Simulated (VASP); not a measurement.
# SrGaSi (P-6m2) in VASP: further runs

Runs on SrGaSi. Level: PBEsol. Tasks: single point.

All numbers are computed with VASP 6.6.1; they aren't measurements. Logs are shortened: lines on timing, memory, paths and dates and some standing lists are left out, and cuts for length are marked.

**1. The cell of the first run**

Symmetry: P-6m2, No. 187, hexagonal system. The conventional cell has a = 4.415 Å, b = 4.415 Å, c = 4.477 Å, α = 90.00°, β = 90.00°, γ = 120.00°. Within 4.5 Å of Sr (site symmetry -6m2) lie 6 Si at 3.39 Å and 6 Ga at 3.39 Å and 8 Sr at 4.41 to 4.48 Å. Within 3.4 Å of Ga (site symmetry -6m2) lie 3 Si at 2.55 Å and 6 Sr at 3.39 Å. Within 3.4 Å of Si (site symmetry -6m2) lie 3 Ga at 2.55 Å and 6 Sr at 3.39 Å.

**2. Single point, PBEsol (biaxial strain in the a-b plane: +6.0 %, then relaxed in part)**

Contents of INCAR:

```
  PREC = Accurate
  ENCUT = 520
  EDIFF = 1E-6
  ISMEAR = 0
  SIGMA = 0.1
  LREAL = F
  LASPH = T
  NELM = 100
  ALGO = Normal
  ISIF = 2
  LWAVE = F
  LCHARG = F
  GGA = PS
  NBANDS = 20
```

Contents of KPOINTS:

```
Automatic mesh
0
Gamma
  12 12 10
```

Contents of POSCAR:

```
SrGaSi
1.0
    4.4145958710      0.0000000000      0.0000000000
   -2.2072979355      3.8231521718      0.0000000000
    0.0000000000      0.0000000000      4.4768081046
Sr Ga Si
1 1 1
Direct
    0.0000000000      0.0000000000      0.0000000000
    0.3333333333      0.6666666667      0.5000000000
    0.6666666667      0.3333333333      0.5000000000
```

Potentials or basis: VASP PAW PBE potentials, release 64 (Sr_sv, Ga_d, Si).

Launch:

```console
cat potpaw_PBE.64/Sr_sv/POTCAR potpaw_PBE.64/Ga_d/POTCAR potpaw_PBE.64/Si/POTCAR > POTCAR
mpirun -np 1 vasp_std > vasp.out
```

OUTCAR:

```text
PREC = Accurate
   ENCUT = 520
   EDIFF = 1E-6
   ISMEAR = 0
   LREAL = F
   LASPH = T
   NELM = 100
   ISIF = 2
   GGA = PS

 ion  position               nearest neighbor table
   1  0.000  0.000  0.000-   2 3.39   3 3.39   2 3.39   3 3.39   3 3.39   3 3.39   2 3.39   2 3.39
                             3 3.39   3 3.39   2 3.39   2 3.39
   2  0.333  0.667  0.500-   3 2.55   3 2.55   3 2.55   1 3.39   1 3.39   1 3.39   1 3.39   1 3.39
                             1 3.39
   3  0.667  0.333  0.500-   2 2.55   2 2.55   2 2.55   1 3.39   1 3.39   1 3.39   1 3.39   1 3.39
                             1 3.39

  LATTYP: Found a hexagonal cell.
 ALAT       =     4.4145958710
 C/A-ratio  =     1.0140923961

  Lattice vectors:

 A1 = (   4.4145958710,   0.0000000000,   0.0000000000)
 A2 = (  -2.2072979355,   3.8231521718,   0.0000000000)
 A3 = (   0.0000000000,   0.0000000000,   4.4768081046)

Analysis of symmetry for initial positions (statically):
=====================================================================
 Subroutine PRICEL returns:
 Original cell was already a primitive cell.

 Routine SETGRP: Setting up the symmetry group for a
 hexagonal supercell.

 Subroutine GETGRP returns: Found 12 space group operations
 (whereof 12 operations were pure point group operations)
 out of a pool of 24 trial point group operations.

The static configuration has the point symmetry D_3h.

Analysis of symmetry for dynamics (positions and initial velocities):
=====================================================================
 Subroutine PRICEL returns:
 Original cell was already a primitive cell.

 Routine SETGRP: Setting up the symmetry group for a
 hexagonal supercell.

 Subroutine GETGRP returns: Found 12 space group operations
 (whereof 12 operations were pure point group operations)
 out of a pool of 24 trial point group operations.

The dynamic configuration has the point symmetry D_3h.

 Subroutine INISYM returns: Found 12 space group operations
 (whereof 12 operations are pure point group operations),
 and found     1 'primitive' translations

----------------------------------------------------------------------------------------

                                     Primitive cell

  volume of cell :      75.5581

  direct lattice vectors                    reciprocal lattice vectors
     4.414595871  0.000000000  0.000000000     0.226521301  0.130782134  0.000000000
    -2.207297936  3.823152172  0.000000000     0.000000000  0.261564268  0.000000000
     0.000000000  0.000000000  4.476808105     0.000000000  0.000000000  0.223373434

  length of vectors
     4.414595871  4.414595871  4.476808105     0.261564268  0.261564268  0.223373434

  position of ions in fractional coordinates (direct lattice)
     0.000000000  0.000000000  0.000000000
     0.333333333  0.666666667  0.500000000
     0.666666667  0.333333333  0.500000000

  ion indices of the primitive-cell ions
   primitive index   ion index
                 1           1
                 2           2
                 3           3

----------------------------------------------------------------------------------------

 KPOINTS: Automatic mesh

Automatic generation of k-mesh.
 Grid dimensions read from file:
 generate k-points for:   12   12   10

 Generating k-lattice:

  Cartesian coordinates                     Fractional coordinates (reciprocal lattice)
     0.018876775  0.010898511  0.000000000     0.083333333  0.000000000  0.000000000
     0.000000000  0.021797022  0.000000000     0.000000000  0.083333333  0.000000000
     0.000000000  0.000000000  0.022337343     0.000000000  0.000000000  0.100000000

  Length of vectors
     0.021797022  0.021797022  0.022337343

  Shift w.r.t. Gamma in fractional coordinates (k-lattice)
     0.000000000  0.000000000  0.000000000

 Subroutine IBZKPT returns following result:
 ===========================================

 Found    114 irreducible k-points:

 Following reciprocal coordinates:
            Coordinates               Weight
  0.000000  0.000000  0.000000      1.000000
  0.083333  0.000000  0.000000      6.000000
  0.166667  0.000000  0.000000      6.000000
  0.250000  0.000000  0.000000      6.000000
  0.333333  0.000000  0.000000      6.000000
  0.416667  0.000000  0.000000      6.000000
[... 16 lines left out ...]
  0.250000  0.000000  0.100000     12.000000
  0.333333  0.000000  0.100000     12.000000
 [... further k-points ...]
   k-points           NKPTS =    114   k-points in BZ     NKDIM =    114   number of bands    NBANDS=     20
   number of dos      NEDOS =    301   number of ions     NIONS =      3
   total plane-waves  NPLWV =  46656
   dimension x,y,z NGX =    36 NGY =   36 NGZ =   36
   dimension x,y,z NGXF=    72 NGYF=   72 NGZF=   72
   ions per type =               1   1   1
   NGX,Y,Z   is equivalent  to a cutoff of  13.56, 13.56, 13.37 a.u.
   NGXF,Y,Z  is equivalent  to a cutoff of  27.11, 27.11, 26.74 a.u.
 SYSTEM =  unknown system
   PREC   = accura    normal or accurate (medium, high low for compatibility)
   ISTART =      0    job   : 0-new  1-cont  2-samecut
   ICHARG =      2    charge: 1-file 2-atom 10-const
   ISPIN  =      1    spin polarized calculation?
   LNONCOLLINEAR =      F non collinear calculations
   LSORBIT =      F    spin-orbit coupling
   LASPH  =      T    aspherical Exc in radial PAW
   ENCUT  =  520.0 eV  38.22 Ry    6.18 a.u.   8.21  8.21  8.32*2*pi/ulx,y,z
   NELM   =    100;   NELMIN=  2; NELMDL= -5     # of ELM steps
   EDIFF  = 0.1E-05   stopping-criterion for ELM
   LREAL  =      F    real-space projection
   EDIFFG = 0.1E-04   stopping-criterion for IOM
   NSW    =      0    number of steps for IOM
   IBRION =     -1    ionic relax: 0-MD 1-quasi-New 2-CG
   NFREE  =      0    steps in history (QN), initial steepest desc. (CG)
   ISIF   =      2    stress and relaxation
   ISYM   =      2    0-nonsym 1-usesym 2-fastsym
   POTIM  = 0.5000    time-step for ionic-motion
   TEBEG  =    0.0;   TEEND  =   0.0 temperature during run
   PSTRESS=    0.0 pullay stress
   NELECT =      27.0000    total number of electrons
   NUPDOWN=      -1.0000    fix difference up-down
   EMIN   =  10.00;   EMAX   =-10.00  energy-range for DOS
   EFERMI =   0.00;   METHOD = LEGACY
   ISMEAR =     0;   SIGMA  =   0.10  broadening in eV -4-tet -1-fermi 0-gaus
   EFERMI_NEDOS =   21; number of points for ismear=-14 and -15
   IALGO  =     38    algorithm
   IMIX   =      4    mixing-type and parameters
     AMIX     =   0.40;   BMIX     =  1.00
     AMIX_MAG =   1.60;   BMIX_MAG =  1.00
  volume/ion in A,a.u.               =      25.19       169.96
  Fermi-wavevector in a.u.,A,eV,Ry     =   1.161723  2.195337 18.362413  1.349599
  Thomas-Fermi vector in A             =   2.298291
   LORBIT       =      0    0 simple, 1 ext, 2 COOP (PROOUT), +10 PAW based schemes
   GGA     = PS    functional components
   LHFCALC =     F    Hartree Fock is set to
   AEXX    =    0.0000 exact exchange contribution
   IVDW    =     0    specifies the selected vdW correction
   LEPSILON=     F    determine dielectric tensor
   LRPA    =     F    only Hartree local field effects (RPA)
 non-spin polarized calculation
 Gauss-broadening in eV      SIGMA  =   0.10
  energy-cutoff  :      520.00
  volume of cell :       75.56
 maximum number of plane-waves:      2057
 NGX is ok and might be reduce to    36
   NGX = 17   NGY = 17   NGZ = 17

 number of electron      27.0000001 magnetization

 Free energy of the ion-electron system (eV)
  ---------------------------------------------------
  ext. energy  EPLUGINS =         0.00000000
  ---------------------------------------------------
  free energy    TOTEN  =       -12.25328215 eV

  energy without entropy =      -12.24683867  energy(sigma->0) =      -12.25006041

 E-fermi :   4.1330     XC(G=0):  -9.6131

 val. band max:        4.1038186221   @ k =   0.0833   0.0000   0.1000
 cond. band min:       4.1382662510   @ k =   0.2500   0.0833   0.5000
 fundamental gap:      0.0344476289
 Fermi energy:         4.1330412014

 k-point     1 :       0.0000    0.0000    0.0000
  band No.  band energies     occupation
      1     -31.1091      2.00000
      2     -13.2169      2.00000
      3     -13.1034      2.00000
      4     -13.1034      2.00000
      5     -10.8123      2.00000
      6     -10.8123      2.00000
[... 12 lines left out ...]
     19       8.4270      0.00000
     20       8.4270      0.00000

 k-point     2 :       0.0833    0.0000    0.0000
  band No.  band energies     occupation
      1     -31.1087      2.00000
      2     -13.2157      2.00000
      3     -13.1141      2.00000
      4     -13.1055      2.00000
      5     -10.8139      2.00000
      6     -10.8114      2.00000
[... 12 lines left out ...]
     19       8.4074      0.00000
     20       8.6165      0.00000

 k-point     3 :       0.1667    0.0000    0.0000
  band No.  band energies     occupation
      1     -31.1074      2.00000
      2     -13.2124      2.00000
      3     -13.1430      2.00000
      4     -13.1112      2.00000
      5     -10.8173      2.00000
      6     -10.8090      2.00000
[... 12 lines left out ...]
     19       8.1683      0.00000
     20       8.6412      0.00000

 k-point     4 :       0.2500    0.0000    0.0000
  band No.  band energies     occupation
      1     -31.1056      2.00000
      2     -13.2079      2.00000
      3     -13.1819      2.00000
      4     -13.1191      2.00000
      5     -10.8213      2.00000
      6     -10.8056      2.00000
[... 12 lines left out ...]
     19       7.9528      0.00000
     20       8.4209      0.00000

 k-point     5 :       0.3333    0.0000    0.0000
  band No.  band energies     occupation
      1     -31.1039      2.00000
      2     -13.2199      2.00000
      3     -13.2034      2.00000
      4     -13.1269      2.00000
      5     -10.8250      2.00000
      6     -10.8022      2.00000
[... 12 lines left out ...]
     19       8.1388      0.00000
     20       8.8247      0.00000
[... 353 lines left out ...]
      6     -10.8120      2.00000
[... 12 lines left out ...]
     19       8.5749      0.00000
     20       8.7723      0.00000

 k-point    22 :       0.1667    0.0000    0.1000
  band No.  band energies     occupation
      1     -31.1071      2.00000
      2     -13.2248      2.00000
      3     -13.1413      2.00000
      4     -13.1103      2.00000
      5     -10.8176      2.00000
      6     -10.8094      2.00000
[... 12 lines left out ...]
     19       8.6289      0.00000
     20       8.7559      0.00000

 k-point    23 :       0.2500    0.0000    0.1000
  band No.  band energies     occupation
      1     -31.1053      2.00000
      2     -13.2197      2.00000
      3     -13.1793      2.00000
      4     -13.1183      2.00000
      5     -10.8213      2.00000
      6     -10.8059      2.00000
[... 12 lines left out ...]
     19       8.4985      0.00000
     20       8.8549      0.00000

 k-point    24 :       0.3333    0.0000    0.1000
  band No.  band energies     occupation
      1     -31.1036      2.00000
      2     -13.2200      2.00000
      3     -13.2111      2.00000
      4     -13.1262      2.00000
      5     -10.8248      2.00000
      6     -10.8024      2.00000
[... 12 lines left out ...]
     19       8.5573      0.00000
     20       8.8737      0.00000

 [... further k-points ...]
[... 5 lines left out ...]
  --------------------------------------------------------------------------------------
  -------------------------------------------------------------------------------------
  Total       -3.2827360     -3.2827360      0.0559458      0.0000000      0.0000000      0.0000000
  in kB      -69.6090216    -69.6090216      1.1863066      0.0000000      0.0000000      0.0000000
  external PRESSURE =     -46.0105789 kB  Pullay stress =       0.0000000 kB

 VOLUME and BASIS-vectors are now :
 -----------------------------------------------------------------------------
  energy-cutoff  :      520.00
  volume of cell :       75.56
      direct lattice vectors                 reciprocal lattice vectors
     4.414595871  0.000000000  0.000000000     0.226521301  0.130782134  0.000000000
    -2.207297936  3.823152172  0.000000000     0.000000000  0.261564268  0.000000000
     0.000000000  0.000000000  4.476808105     0.000000000  0.000000000  0.223373434

 POSITION                                       TOTAL-FORCE (eV/Angst)
 -----------------------------------------------------------------------------------
      0.00000      0.00000      0.00000         0.000000      0.000000      0.000000
     -0.00000      2.54877      2.23840        -0.000000      0.000000      0.000000
      2.20730      1.27438      2.23840         0.000000      0.000000      0.000000
 -----------------------------------------------------------------------------------
    total drift:                                0.000001     -0.000000     -0.000000

  FREE ENERGIE OF THE ION-ELECTRON SYSTEM (eV)
  ---------------------------------------------------
  free  energy   TOTEN  =       -12.2532821475 eV

  energy  without entropy=      -12.2468386734  energy(sigma->0) =      -12.25006041
```

Run time: 2.1 min. Hardware: 1 thread of Intel Xeon Platinum 8259CL at 2.50GHz (Skylake/Cascade Lake), shared host; peak memory 0.34 GiB.

What came out:

```yaml
Free_energy: -12.2533 eV
Pressure: -4.6 GPa
```

Stress tensor (GPa, compression positive):
```
-6.96  0.00  0.00
 0.00 -6.96  0.00
 0.00  0.00  0.12
```

Levels at points of the mesh, in eV from the Fermi level:
```tsv
k point	band 11	band 12	band 13	band 14	band 15	band 16	band 17	band 18
(0.00, 0.00, 0.00)	-1.46	-1.46	-1.13	-0.95	0.38	2.44	2.44	4.06
(0.50, 0.00, 0.00)	-6.67	-2.22	-0.93	-0.85	1.87	3.11	3.47	3.96
(0.00, 0.00, 0.50)	-4.00	-0.91	-0.91	-0.44	0.99	0.99	2.63	2.63
(0.50, 0.00, 0.50)	-6.05	-2.60	-1.79	-1.20	0.59	4.37	5.20	5.61
```

Caveat: the cell differs from its parent crystal (biaxial strain in the a-b plane: +6.0 %, then relaxed in part); the PAW data sets were made with another functional, which shifts forces and pressure a little.

(Part 1 of 2 ends here.)
